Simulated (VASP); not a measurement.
**CrCl3: magnetic orders**

Wanted: the lowest of several collinear orders of CrCl3. The start is a computed cell from the Materials Project.

Method: PBE, DFT+U (Cr d 3.5 eV), spin-polarised, from parallel moments; plane waves and PAW (Cr_pv, Cl), in the first sound run; inputs show where later runs differ, in VASP 6.6.1.

### 1. Starting point

Symmetry: R-3, No. 148, trigonal system. Conventional cell: a = 5.996 Å, b = 5.996 Å, c = 17.885 Å, α = 90.00°, β = 90.00°, γ = 120.00°. Nearest to Cr lie 6 Cl at 2.35 Å. Nearest to Cl lie 2 Cr at 2.35 Å. Farther neighbours and most contacts between anions are not listed.

### 2. Magnetic order, 8 atoms, start order ferro

Each run starts from other signs of the moments at the same geometry and cutoff; gentle mixing helps it keep them. Any wave vector in a name is a fraction of the reciprocal vectors of the first cell as typed.

INCAR reads:

```
SYSTEM = CrCl3
PREC = Normal
ENCUT = 350
EDIFF = 1E-06
NELM = 150
ISMEAR = -1
SIGMA = 0.1
LREAL = .FALSE.
ALGO = Normal
GGA = PE
NBANDS = 42
ISPIN = 2
MAGMOM = 3 3 0 0 0 0 0 0
LDAU = .TRUE.
LDAUTYPE = 2
LDAUL = 2 -1
LDAUU = 3.5 0
LDAUJ = 0 0
LDAUPRINT = 1
LASPH = .TRUE.
LMAXMIX = 4
LORBIT = 11
LWAVE = .FALSE.
LCHARG = .TRUE.
KPAR = 4
AMIX = 0.2
BMIX = 1E-04
AMIX_MAG = 0.8
BMIX_MAG = 1E-04
```

POSCAR reads:

```
CrCl3
1.0
    2.9980550308      1.7309278791      5.9617363935
   -2.9980550308      1.7309278791      5.9617363935
    0.0000000000     -3.4618557582      5.9617363935
Cr Cl
2 6
Direct
    0.3334694100      0.3334694100      0.3334694100
    0.6665305900      0.6665305900      0.6665305900
    0.7189922000      0.0743753200      0.4306540800
    0.9256246800      0.5693459200      0.2810078000
    0.0743753200      0.4306540800      0.7189922000
    0.5693459200      0.2810078000      0.9256246800
    0.2810078000      0.9256246800      0.5693459200
    0.4306540800      0.7189922000      0.0743753200
```

KPOINTS reads:

```
Automatic mesh
0
Gamma
6 6 6
0 0 0
```

Potentials, in the order of the species: Cr_pv and Cl (PBE family, release 64).

Launch:

```
> mpirun -np 4 vasp_std
```

Log:

```text
[banner, memory and clock lines left out]
running    4 mpi-ranks, on    1 nodes
 distrk:  each k-point on    1 cores,    4 groups
 distr:  one band on    1 cores,    1 groups

 POSCAR found type information on POSCAR CrCl
 POSCAR found :  2 types and       8 ions
 LDA part: xc-table for (Slater+PW92), standard interpolation
 POSCAR, INCAR and KPOINTS ok, starting setup
 FFT: planning ... GRIDC
 FFT: planning ... GRID_SOFT
 FFT: planning ... GRID
 WAVECAR not read
 entering main loop
       N       E                     dE             d eps       ncg     rms          rms(c)
DAV:   1     0.535217743350E+03    0.53522E+03   -0.27875E+04  7800   0.109E+03
DAV:   2     0.116325103540E+02   -0.52359E+03   -0.50225E+03  8498   0.313E+02
DAV:   3    -0.355448824445E+02   -0.47177E+02   -0.46786E+02  7516   0.100E+02
DAV:   4    -0.365747516673E+02   -0.10299E+01   -0.10284E+01  7816   0.162E+01
DAV:   5    -0.366048553498E+02   -0.30104E-01   -0.30098E-01  8962   0.263E+00    0.205E+01
DAV:   6    -0.347337255162E+02    0.18711E+01   -0.15997E+01  8298   0.274E+01    0.137E+01
DAV:   7    -0.350610346255E+02   -0.32731E+00   -0.17587E+00  7814   0.800E+00    0.109E+01
DAV:   8    -0.351572889577E+02   -0.96254E-01   -0.55201E-01  8234   0.443E+00    0.651E+00
DAV:   9    -0.352186258574E+02   -0.61337E-01   -0.25240E-01  8684   0.567E+00    0.375E+00
DAV:  10    -0.352398113691E+02   -0.21186E-01   -0.79445E-02  8044   0.311E+00    0.692E-01
DAV:  11    -0.352372050744E+02    0.26063E-02   -0.13344E-02  7028   0.593E-01    0.530E-01
DAV:  12    -0.352365086898E+02    0.69638E-03   -0.60031E-03  7386   0.318E-01    0.373E-01
DAV:  13    -0.352363840122E+02    0.12468E-03   -0.12259E-03  7516   0.213E-01    0.166E-01
DAV:  14    -0.352363790939E+02    0.49183E-05   -0.56298E-04  8340   0.193E-01    0.652E-02
DAV:  15    -0.352364067044E+02   -0.27610E-04   -0.11393E-04  7766   0.504E-02    0.227E-02
DAV:  16    -0.352364053667E+02    0.13377E-05   -0.13523E-05  7106   0.172E-02    0.168E-02
DAV:  17    -0.352364076707E+02   -0.23040E-05   -0.55460E-06  7580   0.215E-02    0.138E-02
DAV:  18    -0.352364084140E+02   -0.74334E-06   -0.17819E-06  4500   0.105E-02
   1 F= -.35236408E+02 E0= -.35236406E+02  d E =-.445891E-05  mag=     6.0000
```

Run time: 78 s. Hardware: 4 MPI ranks of AMD EPYC 7R43, shared host; peak memory 1.3 GiB; 5.1 min of CPU time.

The logs omit lines about the potential files and the build; timing stands in the text.

From OUTCAR (step 2):

```text
ion  position               nearest neighbor table
   1  0.333  0.333  0.333-   3 2.35   5 2.35   8 2.35   4 2.35   7 2.35   6 2.35
   2  0.667  0.667  0.667-   7 2.35   4 2.35   6 2.35   5 2.35   3 2.35   8 2.35
   3  0.719  0.074  0.431-   1 2.35   2 2.35
   4  0.926  0.569  0.281-   2 2.35   1 2.35
   5  0.074  0.431  0.719-   1 2.35   2 2.35
   6  0.569  0.281  0.926-   2 2.35   1 2.35
   7  0.281  0.926  0.569-   2 2.35   1 2.35
   8  0.431  0.719  0.074-   1 2.35   2 2.35

  LATTYP: Found a trigonal (rhomboedric) cell.
 ALAT       =     6.8939644702
 COS(alpha) =     0.6217568126

 Subroutine GETGRP returns: Found  6 space group operations
 (whereof  6 operations were pure point group operations)

The static configuration has the point symmetry S_6 .

 Found     40 irreducible k-points:

   k-points           NKPTS =     40   k-points in BZ     NKDIM =     40   number of bands    NBANDS=     42

   dimension x,y,z NGX =    32 NGY =   32 NGZ =   32
   dimension x,y,z NGXF=    64 NGYF=   64 NGZF=   64

   ENCUT  =  350.0 eV  25.72 Ry    5.07 a.u.  10.52 10.52 10.52*2*pi/ulx,y,z

   NELECT =      66.0000    total number of electrons

 k-points in reciprocal lattice and weights: Automatic mesh
   0.00000000  0.00000000  0.00000000       0.005
   0.16666667 -0.00000000  0.00000000       0.028
   0.33333333 -0.00000000  0.00000000       0.028
   0.50000000 -0.00000000  0.00000000       0.014
   0.16666667  0.16666667  0.00000000       0.028
   0.33333333  0.16666667  0.00000000       0.028
  -0.33333333  0.00000000 -0.16666667       0.028
   0.50000000  0.16666667  0.00000000       0.028
   0.50000000 -0.00000000 -0.16666667       0.028
[...]
-0.33333333  0.50000000  0.33333333       0.028
   0.50000000  0.50000000  0.50000000       0.005

atom =   1  type =  1  l = 2

 onsite density matrix

spin component  1

  0.7335  0.2840 -0.0000  0.0004  0.0000
  0.2840  0.5329  0.0000 -0.0000  0.0004
 -0.0000  0.0000  0.9337 -0.0000  0.0000
  0.0004 -0.0000 -0.0000  0.5329 -0.2840
  0.0000  0.0004  0.0000 -0.2840  0.7335

spin component  2

  0.0908 -0.0728 -0.0000 -0.0001 -0.0000
 -0.0728  0.1406 -0.0000 -0.0000 -0.0001
 -0.0000 -0.0000  0.0351  0.0000  0.0000
 -0.0001 -0.0000  0.0000  0.1406  0.0728
 -0.0000 -0.0001  0.0000  0.0728  0.0908

 occupancies and eigenvectors

  o =  0.0351  v =  0.0000  0.0000  0.0000  0.0000  0.0000 -0.0000 -0.0000  1.0000  0.0000 -0.0000      0.0000  0.0000  0.0000  0.0000  0.0000  0.0000  0.0000  0.0000  0.0000  0.0000
  o =  0.0388  v =  0.0000  0.0000  0.0000  0.0000  0.0000 -0.0009  0.0000  0.0000 -0.5815  0.8135      0.0000  0.0000  0.0000  0.0000  0.0000  0.0000  0.0000  0.0000  0.0000  0.0000
  o =  0.0388  v =  0.0000  0.0000  0.0000  0.0000  0.0000  0.8135  0.5815  0.0000  0.0000  0.0009      0.0000  0.0000  0.0000  0.0000  0.0000  0.0000  0.0000  0.0000  0.0000  0.0000
  o =  0.1926  v =  0.0000  0.0000  0.0000  0.0000  0.0000  0.0007 -0.0000 -0.0000 -0.8135 -0.5815      0.0000  0.0000  0.0000  0.0000  0.0000  0.0000  0.0000  0.0000  0.0000  0.0000
  o =  0.1926  v =  0.0000  0.0000  0.0000  0.0000  0.0000 -0.5815  0.8135 -0.0000 -0.0000 -0.0007      0.0000  0.0000  0.0000  0.0000  0.0000  0.0000  0.0000  0.0000  0.0000  0.0000
  o =  0.3320  v =  0.0008  0.0000  0.0000 -0.8164 -0.5776  0.0000  0.0000  0.0000  0.0000  0.0000      0.0000  0.0000  0.0000  0.0000  0.0000  0.0000  0.0000  0.0000  0.0000  0.0000
  o =  0.3320  v = -0.5776  0.8164  0.0000  0.0000 -0.0008  0.0000  0.0000  0.0000  0.0000  0.0000      0.0000  0.0000  0.0000  0.0000  0.0000  0.0000  0.0000  0.0000  0.0000  0.0000
  o =  0.9337  v = -0.0000  0.0000 -1.0000 -0.0000  0.0000  0.0000  0.0000  0.0000  0.0000  0.0000      0.0000  0.0000  0.0000  0.0000  0.0000  0.0000  0.0000  0.0000  0.0000  0.0000
  o =  0.9344  v = -0.0011 -0.0000  0.0000 -0.5776  0.8164  0.0000  0.0000  0.0000  0.0000  0.0000      0.0000  0.0000  0.0000  0.0000  0.0000  0.0000  0.0000  0.0000  0.0000  0.0000
  o =  0.9344  v =  0.8164  0.5776  0.0000 -0.0000  0.0011  0.0000  0.0000  0.0000  0.0000  0.0000      0.0000  0.0000  0.0000  0.0000  0.0000  0.0000  0.0000  0.0000  0.0000  0.0000

atom =   2  type =  1  l = 2

 onsite density matrix

spin component  1

spin component  2

 occupancies and eigenvectors

  o =  0.0351  v =  0.0000  0.0000  0.0000  0.0000  0.0000 -0.0000 -0.0000  1.0000  0.0000 -0.0000      0.0000  0.0000  0.0000  0.0000  0.0000  0.0000  0.0000  0.0000  0.0000  0.0000
  o =  0.0388  v =  0.0000  0.0000  0.0000  0.0000  0.0000 -0.0009  0.0000  0.0000 -0.5815  0.8135      0.0000  0.0000  0.0000  0.0000  0.0000  0.0000  0.0000  0.0000  0.0000  0.0000
  o =  0.0388  v =  0.0000  0.0000  0.0000  0.0000  0.0000  0.8135  0.5815  0.0000  0.0000  0.0009      0.0000  0.0000  0.0000  0.0000  0.0000  0.0000  0.0000  0.0000  0.0000  0.0000
  o =  0.1926  v =  0.0000  0.0000  0.0000  0.0000  0.0000  0.0007 -0.0000 -0.0000 -0.8135 -0.5815      0.0000  0.0000  0.0000  0.0000  0.0000  0.0000  0.0000  0.0000  0.0000  0.0000
  o =  0.1926  v =  0.0000  0.0000  0.0000  0.0000  0.0000 -0.5815  0.8135 -0.0000 -0.0000 -0.0007      0.0000  0.0000  0.0000  0.0000  0.0000  0.0000  0.0000  0.0000  0.0000  0.0000
  o =  0.3320  v = -0.0008 -0.0000 -0.0000  0.8164  0.5776  0.0000  0.0000  0.0000  0.0000  0.0000      0.0000  0.0000  0.0000  0.0000  0.0000  0.0000  0.0000  0.0000  0.0000  0.0000
  o =  0.3320  v =  0.5776 -0.8164 -0.0000 -0.0000  0.0008  0.0000  0.0000  0.0000  0.0000  0.0000      0.0000  0.0000  0.0000  0.0000  0.0000  0.0000  0.0000  0.0000  0.0000  0.0000
  o =  0.9337  v =  0.0000 -0.0000  1.0000  0.0000 -0.0000  0.0000  0.0000  0.0000  0.0000  0.0000      0.0000  0.0000  0.0000  0.0000  0.0000  0.0000  0.0000  0.0000  0.0000  0.0000
  o =  0.9344  v = -0.0011 -0.0000  0.0000 -0.5776  0.8164  0.0000  0.0000  0.0000  0.0000  0.0000      0.0000  0.0000  0.0000  0.0000  0.0000  0.0000  0.0000  0.0000  0.0000  0.0000
  o =  0.9344  v =  0.8164  0.5776  0.0000 -0.0000  0.0011  0.0000  0.0000  0.0000  0.0000  0.0000      0.0000  0.0000  0.0000  0.0000  0.0000  0.0000  0.0000  0.0000  0.0000  0.0000

 average (electrostatic) potential at core
       1 -74.9113       2 -74.9113       3 -93.1370       4 -93.1370       5 -93.1370
       6 -93.1370       7 -93.1370       8 -93.1370

 E-fermi :   2.2246

 spin component 1
 k-point     1 :       0.0000    0.0000    0.0000
  band No.  band energies     occupation
    ...
     32       0.5126      1.00000
     33       0.5650      1.00000
     34       0.5650      1.00000
     35       0.7858      1.00000
     36       0.7858      1.00000
     37       3.7393      0.00000
     38       3.7393      0.00000
     39       3.8954      0.00000
     40       3.8954      0.00000
     41       7.0366      0.00000
    ...

 k-point     2 :       0.1667   -0.0000    0.0000
  band No.  band energies     occupation
    ...
     32       0.4796      1.00000
     33       0.5165      1.00000
     34       0.5719      1.00000
     35       0.6854      1.00000
     36       0.8183      1.00000
     37       3.6961      0.00000
     38       3.7402      0.00000
     39       3.8308      0.00000
     40       3.8926      0.00000
     41       7.0382      0.00000
    ...

 k-point     3 :       0.3333   -0.0000    0.0000
  band No.  band energies     occupation
    ...
     32       0.3423      1.00000
     33       0.4411      1.00000
     34       0.5477      1.00000
     35       0.6638      1.00000
     36       0.8751      1.00000
     37       3.6486      0.00000
     38       3.7538      0.00000
     39       3.7746      0.00000
     40       3.8324      0.00000
     41       7.0386      0.00000
    ...

 k-point     4 :       0.5000   -0.0000    0.0000
  band No.  band energies     occupation
    ...
     32       0.2553      1.00000
     33       0.4369      1.00000
     34       0.4547      1.00000
     35       0.7264      1.00000
     36       0.9076      1.00000
     37       3.6588      0.00000
     38       3.7306      0.00000
     39       3.7808      0.00000
     40       3.7939      0.00000
     41       7.0384      0.00000
    ...

 k-point     5 :       0.1667    0.1667    0.0000
  band No.  band energies     occupation
    ...
     32       0.4382      1.00000
     33       0.5406      1.00000
     34       0.5442      1.00000
     35       0.7156      1.00000
     36       0.8036      1.00000
     37       3.6892      0.00000
     38       3.7330      0.00000
     39       3.8342      0.00000
     40       3.8806      0.00000
     41       7.0384      0.00000
    ...

 k-point     6 :       0.3333    0.1667    0.0000
  band No.  band energies     occupation
    ...
     32       0.3438      1.00000
     33       0.5118      1.00000
     34       0.5562      1.00000
     35       0.6717      1.00000
     36       0.8083      1.00000
     37       3.6459      0.00000
     38       3.7359      0.00000
     39       3.7620      0.00000
     40       3.8820      0.00000
     41       7.0389      0.00000
    ...

  Total        3.5360402      3.5360402      3.2183748      0.0000004      0.0000000      0.0000000
  in kB       30.5200458     30.5200458     27.7782326      0.0000034      0.0000000      0.0000000
  external PRESSURE =      29.6061081 kB  Pullay stress =       0.0000000 kB

  energy-cutoff  :      350.00
  volume of cell :      185.63
      direct lattice vectors                 reciprocal lattice vectors
     2.998055031  1.730927879  5.961736393     0.166774791  0.096287470  0.055912122
    -2.998055031  1.730927879  5.961736393    -0.166774791  0.096287470  0.055912122
     0.000000000 -3.461855758  5.961736393     0.000000000 -0.192574941  0.055912122

 POSITION                                       TOTAL-FORCE (eV/Angst)
 -----------------------------------------------------------------------------------
      0.00000      0.00000      5.96417         0.000000      0.000000     -0.008056
      0.00000      0.00000     11.92104         0.000000     -0.000000      0.008056
      1.93260     -0.11760      7.29729         0.089563      0.143604      0.269907
      1.06814      1.61488     10.58792        -0.079583      0.149366     -0.269907
     -1.06814     -1.61488      7.29729         0.079583     -0.149366      0.269907
      0.86445     -1.73248     10.58792         0.169146     -0.005762     -0.269907
     -1.93260      0.11760     10.58792        -0.089563     -0.143604     -0.269907
     -0.86445      1.73248      7.29729        -0.169146      0.005762      0.269907
 -----------------------------------------------------------------------------------
    total drift:                                0.000000      0.000000     -0.000000

  FREE ENERGIE OF THE ION-ELECTRON SYSTEM (eV)
  ---------------------------------------------------
  free  energy   TOTEN  =       -35.2364084140 eV

  energy  without entropy=      -35.2364039551  energy(sigma->0) =      -35.23640618

 total charge
# of ion       s       p       d       tot
------------------------------------------
    1        0.273   6.279   3.940  10.492
    2        0.273   6.279   3.940  10.492
    3        1.604   3.531   0.000   5.135
    4        1.604   3.531   0.000   5.135
    5        1.604   3.531   0.000   5.135
    6        1.604   3.531   0.000   5.135
    7        1.604   3.531   0.000   5.135
    8        1.604   3.531   0.000   5.135
--------------------------------------------------
tot         10.169  33.745   7.880  51.794

 magnetization (x)
# of ion       s       p       d       tot
------------------------------------------
    1        0.031   0.033   2.962   3.025
    2        0.031   0.033   2.962   3.025
    3       -0.001  -0.050   0.000  -0.051
    4       -0.001  -0.050   0.000  -0.051
    5       -0.001  -0.050   0.000  -0.051
    6       -0.001  -0.050   0.000  -0.051
    7       -0.001  -0.050   0.000  -0.051
    8       -0.001  -0.050   0.000  -0.051
--------------------------------------------------
tot          0.055  -0.234   5.923   5.744

[... 6 further parts left out ...]
```

The magnetic state follows from one typed start and may not be the lowest. The gap is read on the k-mesh alone, so it is an upper bound where the band edges lie off the mesh.

This step gave:

- electronic cycles: 18
- electrons: 66
- free energy (TOTEN): -35.24 eV
- Fermi energy: 2.225 eV
- moment of the cell, from the last line of the log: 6 μB
- metallic: no
- gap on the k-mesh: 2.672 eV
- least direct gap on the k-mesh: 2.696 eV

Spin moment in the PAW sphere by atom:

```
atom  spin moment in the PAW sphere (μB)
 Cr1                                3.02
 Cr2                                3.02
 Cl3                               -0.05
 Cl4                               -0.05
 Cl5                               -0.05
 Cl6                               -0.05
 Cl7                               -0.05
 Cl8                               -0.05
```

Force by atom:

```
atom  x (eV/Å)  y (eV/Å)  z (eV/Å)   size
 Cr1     0.000     0.000    -0.008  0.008
 Cr2     0.000     0.000     0.008  0.008
 Cl3     0.090     0.144     0.270  0.319
 Cl4    -0.080     0.149    -0.270  0.319
 Cl5     0.080    -0.149     0.270  0.319
 Cl6     0.169    -0.006    -0.270  0.319
 Cl7    -0.090    -0.144    -0.270  0.319
 Cl8    -0.169     0.006     0.270  0.319
```

Spin density in the ac plane of the conventional cell at fractional y = 0.000, with atoms of Cr and Cl within 0.2 Å of it.

Ten even steps from '_' (0.0 e/Å³) to '@' (2.7 e/Å³), each cell a mean:
```
__________________________________
__________________________________
__________________________________
__________________________________
__________________________________
__________________________________
..________________________________
@@++..________________________..##
##::__________________________::**
__________________________________
__________________________________
__________________________________
__________________________________
__________________________________
..________________________________
@@++..________________________..##
##::__________________________::++
__________________________________
__________________________________
__________________________________
__________________________________
__________________________________
__________________________________
__________________________________
```
Columns run along a (6.0 Å), rows up along c (17.9 Å), edges of the conventional cell, whose origin can differ from the input's. Atoms in or near the plane, at fractional coordinates: Cr at (0.00, 0.67), Cr at (0.00, 0.33), Cl at (0.31, 0.26), Cl at (0.64, 0.07), Cl at (0.36, 0.93), Cl at (0.67, 0.41), Cl at (0.69, 0.74), Cl at (0.33, 0.59).

Valence density in the ac plane of the conventional cell at fractional y = 0.000, with atoms of Cr and Cl within 0.2 Å of it. It is the smooth field of the valence electrons, not physical close to the nuclei.

Ten steps, logarithmic in the rise over the least value, from '_' (0.01 × 1e0 e/Å³) to '@' (8.54 × 1e0 e/Å³), each cell a mean:
```
____..::==++++==--::....__________
____::==****++**++--..____________
____..--++++**++==::..____________
________..::::....________________
__________________..::----::..____
__......________::==******++--::..
==--::....____..::++**++****==----
@@%%++::..........::--====----##@@
@@##======++++==::..........--**%%
::::--++**++****==..______....::::
__..::==++**++++--..______________
______....::::..__________________
__________________..::----::..____
__......________::==******++--::..
==--::....____..::++**++****==--==
@@%%++::..........::--====----##@@
@@##======++++==::..........--**%%
::::--++**++****==..______....::::
__..::==++**++++--..______________
______....::::..__________________
________________..::----::..______
______________..==++******==::____
____________..::==****++**++::..__
__________......::--====--::..____
```
Columns run along a (6.0 Å), rows up along c (17.9 Å), edges of the conventional cell, whose origin can differ from the input's. Atoms in or near the plane, at fractional coordinates: Cr at (0.00, 0.67), Cr at (0.00, 0.33), Cl at (0.31, 0.26), Cl at (0.64, 0.07), Cl at (0.36, 0.93), Cl at (0.67, 0.41), Cl at (0.69, 0.74), Cl at (0.33, 0.59).

The largest moment at the end is 3.02 μB, and the moments of the cell sum to 6.00 μB.

(Part 1 of 5 ends here.)

[Lines on the potential files, build, host, timing and source positions are cut from VASP's logs without a mark.]

[Logs are printed without paths, hosts, clocks, repeated set-up lines and the standing remarks that a program may print on its own settings, such as how far it seeks lower states.]

[Hosts, paths, dates, database ids (printed as entryN), source tags and the programs' standing remarks are cut or masked in the printed files.]

[Runs that stopped without an error message from VASP are left out.]

[In band tables of VASP the shares of atoms and orbitals are scaled to a sum of 1 inside the atoms' spheres.]
